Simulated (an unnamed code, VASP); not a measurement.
## BP in two plane-wave programs

Aim: how closely do two programs agree when they are given the same cell, functional and k mesh? The cell is taken from a series of runs on this material, whose earlier steps may have relaxed, scaled, displaced or heated it; both programs get it as it stands.

Method: plane waves, with VASP 6.6.1 beside it; PBE, in the unnamed code.

**1. The structure**

It takes space group I-4m2 (No. 119, tetragonal). Conventional cell: a = 3.152 Å, b = 3.152 Å, c = 4.588 Å, α = 90.00°, β = 90.00°, γ = 90.00°. B has 4 P at 1.95 Å nearest. P has 4 B at 1.95 Å nearest. Farther neighbours are not listed.

**2. The unnamed code: zone-centre phonons, PBE**

The unnamed code runs on its PAW soft_1 files.

Second derivatives magnify differences that forces hide, and they need a tight electronic threshold.

input.yaml

```yaml
crystal:
  lattice:
    - [0.0, 2.2286233577, 2.293779457]
    - [2.2286233577, 0.0, 2.293779457]
    - [2.2286233577, 2.2286233577, 0.0]
  atoms:
    - { symbol: B, position: [0.0, 0.0, 0.0] }
    - { symbol: P, position: [0.75, 0.75, 0.75] }
kpoints:
  mp_grid: { grid: [12, 12, 12] }
hamiltonian:
  xc: pbe
  pseudopotentials: { kind: paw, paw: { folder: soft_1 } }
scf:
  occupations: { method: fixed }
output:
  eigenvalues: true
phonons:
  method: dfpt
  dielectric: true
  rigid_motions: translations
```

Launch:

```
> dft run input.yaml --threads 4 --pin off --max-ram 10240MiB --backend cpu --events-out ev --progress --plain --runs-dir out
```

Numbers of over 12 decimals in the logs are rounded to 6 here.

Log:

```text
Engine: dft, aarch64-unknown-linux-gnu
Pseudopotentials: kind: paw
Pseudopotential: B, paw, valence charge 3, recommended cutoff 420 eV (normal), soft_1/B.paw
Pseudopotential: P, paw, valence charge 5, recommended cutoff 420 eV (normal), soft_1/P.paw
Functional definition: PBE
  parameter kappa = 0.804
  parameter beta = 0.066725
  exchange = pbe_x(kappa = kappa, mu = beta*pi^2/3)
  correlation = pbe_c(beta = beta)
Crystal: 2 atoms, lattice volume = 22.785 Å³
Basis set: ecut = 420 eV, 443 PW (Γ), exchange–correlation on 48×48×48 points (8 copies of the dense FFT grid, shifted against one another)
Bands: 8, of which v1, the nominal top of the filled ones, is band 4 counted from 1 (3 counted from 0)
Symmetry: 8 space group operations
k-points: 868 of 1728 (irreducible under 1 space group operation, time reversal used)
Non-local potential: B, projectors of the file, l = 0: 2, l = 1: 2, l = 2: 1
Non-local potential: P, projectors of the file, l = 0: 2, l = 1: 2, l = 2: 1
PAW form: soft (Blöchl's): semilocal exchange-correlation on the pseudo side does not see the compensation charge
PAW one-centre angular grid: B, 110 points (default); XC on 64 Gauss nodes
PAW one-centre angular grid: P, 110 points (default); XC on 64 Gauss nodes
Initial density: superposition of atomic densities (chi_scale 0.1, normalization cell, long waves kept (reshape's long-wave potential 0.00 eV rms))
Initial wavefunctions: pseudopotential atomic-orbital guess
Functional: x = pbe(κ = 0.804, μ = 0.219515), c = pbe(β = 0.066725)
SCF iter   1: F=—  HF=-913.184886 eV  |F-HF|=—  |Δ(HF+E_count)|=         —  Δρ=9.52e-2  dr2=2.31e0  ethr=3.10e-3  ⟨swp⟩=5.0  Hψ=50263  notcnv=0  defer=1657
preconditioner: auto → none  [insulator: Δε(μ)=1.728 eV  Ē_g=13.129 eV  n_scr=0 (ndim 8)  ℏωp=22.0 eV  f_vac=0.000  ε∞_Penn≈3.8]
SCF iter   2: F=—  HF=-912.467305 eV  |F-HF|=—  |Δ(HF+E_count)|=   7.18e-1  Δρ=3.09e-2  dr2=1.62e-1  ethr=3.10e-3  ⟨swp⟩=2.5  Hψ=19430  notcnv=0  defer=1555
SCF iter   3: F=—  HF=-912.428259 eV  |F-HF|=—  |Δ(HF+E_count)|=   3.90e-2  Δρ=1.22e-2  dr2=2.15e-2  ethr=2.02e-3  ⟨swp⟩=3.0  Hψ=12075  notcnv=0  defer=1708
SCF iter   4: F=—  HF=-912.424907 eV  |F-HF|=—  |Δ(HF+E_count)|=   3.35e-3  Δρ=1.46e-3  dr2=2.32e-4  ethr=2.69e-4  ⟨swp⟩=2.8  Hψ=11144  notcnv=0  defer=1730
SCF iter   5: F=—  HF=-912.424972 eV  |F-HF|=—  |Δ(HF+E_count)|=   6.47e-5  Δρ=1.11e-4  dr2=1.56e-6  ethr=2.90e-6  ⟨swp⟩=2.8  Hψ=11657  notcnv=0  defer=1734
SCF iter   6: F=—  HF=-912.424974 eV  |F-HF|=—  |Δ(HF+E_count)|=   1.56e-6  Δρ=1.13e-5  dr2=2.76e-8  ethr=1.95e-8  ⟨swp⟩=2.3  Hψ=10285  notcnv=0  defer=1639
SCF iter   7: F=—  HF=-912.424974 eV  |F-HF|=—  |Δ(HF+E_count)|=   3.37e-8  Δρ=1.05e-6  dr2=1.84e-10  ethr=3.44e-10  ⟨swp⟩=2.1  Hψ=10208  notcnv=0  defer=1535
SCF iter   8: F=-912.424974 eV  HF=-912.424974 eV  |F-HF|=3.41e-13  |Δ(HF+E_count)|=  1.08e-10  Δρ=3.89e-8  dr2=2.07e-13  ethr=1.25e-12  ⟨swp⟩=9.4  Hψ=51172  notcnv=0
SCF 1 converged in 8 iterations: F = -912.424974 eV  dr2 = 2.07e-13
  greatest PAW one-centre occupation: 0.767 electrons in one spin orbital (limit 2), on the P atom at site 1 (counted from 0), in its partial waves of l = 0
NSCF: frozen V_eff on 3 k-points
DFPT response loops at Γ: preconditioner auto → none (the input reference at scf.mixing.eps_inf says where Resta's filter doesn't serve); β = 0.50; Broyden in place of MSR1
── the response to a field inside a basis, on 12×12×12 k-points: an SCF that follows is theirs, and a resumed run solves both again ──
Bands: 5, of which v1, the nominal top of the filled ones, is band 4 counted from 1 (3 counted from 0)
k-points: 468 of 1728 (irreducible under 2 space group operations, time reversal used)
Initial density: handed on by an earlier stage of this run
Initial wavefunctions: pseudopotential atomic-orbital guess (no wavefunctions were taken with the density)
Eigensolver: Dense (468 Hₖ)
SCF iter   1: F=—  HF=-912.425090 eV  |F-HF|=—  |Δ(HF+E_count)|=         —  Δρ=1.05e-4  dr2=3.19e-7  ethr=1.00e-1
preconditioner: auto → none  [insulator: Δε(μ)=1.152 eV  Ē_g=9.994 eV  n_scr=0 (ndim 8)  ℏωp=22.0 eV  f_vac=0.000  ε∞_Penn≈5.8]
SCF iter   2: F=-912.425092 eV  HF=-912.425091 eV  |F-HF|=4.08e-7  |Δ(HF+E_count)|=   1.18e-6  Δρ=5.38e-5  dr2=8.64e-8  ethr=3.98e-9
SCF 1 converged in 2 iterations: F = -912.425092 eV  dr2 = 8.64e-8
DFPT response loops at Γ: mixed as the last ones told, above
SCF converged after 8 iterations
Free energy (F): -912.424974 eV
Harris-Foulkes:  -912.424974 eV  (|F-HF|=3.41e-13)
Internal energy: -912.424974 eV  (E = F + TS)
E sigma→0 (E₀):  -912.424974 eV
Fermi energy:    9.688596 eV
--- Per-component energies (eV) ---
  E_band       = 24.011735
  E_kinetic    = 121.921999
  E_local      = -59.650846  (includes V_loc(G=0)·N_el)
  E_nonlocal   = 39.984468
  E_hartree    = 16.818387
  E_xc         = -107.254810
  E_vxc        = -101.647816  (∫ρ·V_xc dr)
  E_paw        = -636.326622  (= ΣΔE_a)
  E_vpaw       = -10.232847  (= ΣTr[D̂ρ^β])
  E_aug_tail   = 0.000006  (compensation charges beyond the density's cutoff)
  E_ewald      = -287.917554
  E_smearing   = -0.000000  (= −TS)
  E_closure    = 0.000000  (closes the sum)
  Σ components = -912.424974   (vs F -912.424974, Δ=0.00e0)
--- Band table (eV; the first three rows and the last of 868) ---
  k-point 0: bands = ["-6.0923", "9.3926", "9.6886", "9.6886", "12.9841", "12.9841", "13.1421", "17.3275"]
  k-point 1: bands = ["-5.9644", "8.5986", "9.2858", "9.4779", "13.2810", "13.2899", "13.5052", "17.6774"]
  k-point 2: bands = ["-5.5839", "6.7128", "8.7903", "9.0379", "13.6126", "13.9325", "14.0566", "18.5437"]
  k-point 867: bands = ["-2.6698", "0.3778", "7.6097", "7.9964", "13.3696", "14.3163", "14.4641", "19.8067"]
--- Phonons (Γ-DFPT): 4 representative perturbations + reference, on 868 of 1728 k-points (Σ response iterations 12) ---
  k mesh reduced under 1 symmetry operation, with k and −k counted as one. Each operation leaves every solved perturbation unchanged. A smaller set is not considered because the run solves the response to a homogeneous field
  ASR residual: 1.437e-5 → 0.000e0 eV/Å²; symmetrization residual: 3.207e-7 eV/Å²
  ASR residual per site (eV/Å²): 6.51e-6 1.44e-5
  Γ frequencies (cm⁻¹): 0.00 0.00 0.00 823.71 824.95 824.95
  ε∞ (high-frequency dielectric tensor):
        9.014564     0.000000     0.000000
        0.000000     9.014564     0.000000
        0.000000     0.000000     9.462339
  ε⁰ (static dielectric tensor: ions relaxed, cell fixed):
        9.159496     0.000000     0.000000
        0.000000     9.159496     0.000000
        0.000000     0.000000     9.593343
  ε⁰ − ε∞ (ionic part):
        0.144932     0.000000     0.000000
        0.000000     0.144932     0.000000
        0.000000     0.000000     0.131004
  softest optical mode at Γ: 823.71 cm⁻¹; the repairs (sum rule, projections) moved no ω² at Γ by more than (0.46 cm⁻¹)²
  Born effective charges Z* (e; rows j = field, columns β = displacement):
    site 0:
        -0.60496    0.00000   -0.00000
         0.00000   -0.60496   -0.00000
        -0.00000   -0.00000   -0.57430
    site 1:
         0.60496    0.00000    0.00000
         0.00000    0.60496    0.00000
         0.00000    0.00000    0.57430
  Z* charge neutrality: 6.076e-4 e pre-enforcement
  solved inside a basis spanned on kpoints, on 12×12×12 k-points, its susceptibility summed on 16×16×16: ε∞ is read to err by 2.6e-2, Z* by 6.0e-3 e (field_mesh: kpoints solves on kpoints); Z* is corrected for what the basis lacks
  optical modes at Γ without the LO–TO term, one row a degenerate level:
      ω (cm⁻¹)  modes    IR ((D/Å)²/amu)
        823.71      1             0.9496
        824.95      2             2.1074
  optical modes at Γ + LO–TO along q̂ = [1.0000, 0.0000, 0.0000]:
      ω (cm⁻¹)  modes    IR ((D/Å)²/amu)
        823.71      1             0.9496
        824.95      1             1.0537
        831.55      1             1.0537
  optical modes at Γ + LO–TO along q̂ = [0.0000, 1.0000, 0.0000]:
      ω (cm⁻¹)  modes    IR ((D/Å)²/amu)
        823.71      1             0.9496
        824.95      1             1.0537
        831.55      1             1.0537
  optical modes at Γ + LO–TO along q̂ = [0.0000, 0.0000, 1.0000]:
      ω (cm⁻¹)  modes    IR ((D/Å)²/amu)
        824.95      2             2.1074
        829.39      1             0.9496
```

It took 30 s on 4 threads of Arm Neoverse V2, shared host; peak memory 0.97 GiB.

(Continued in part 2 of 2.)

[Lines on the potential files, build, host, timing and source positions are cut from VASP's logs without a mark.]

[Logs are printed without paths, hosts, clocks, repeated set-up lines and the standing remarks that a program may print on its own settings, such as how far it seeks lower states.]

[Hosts, paths, dates, database ids (printed as entryN), source tags and the programs' standing remarks are cut or masked in the printed files.]

[VASP runs that did not converge can be left out without a line of their own.]
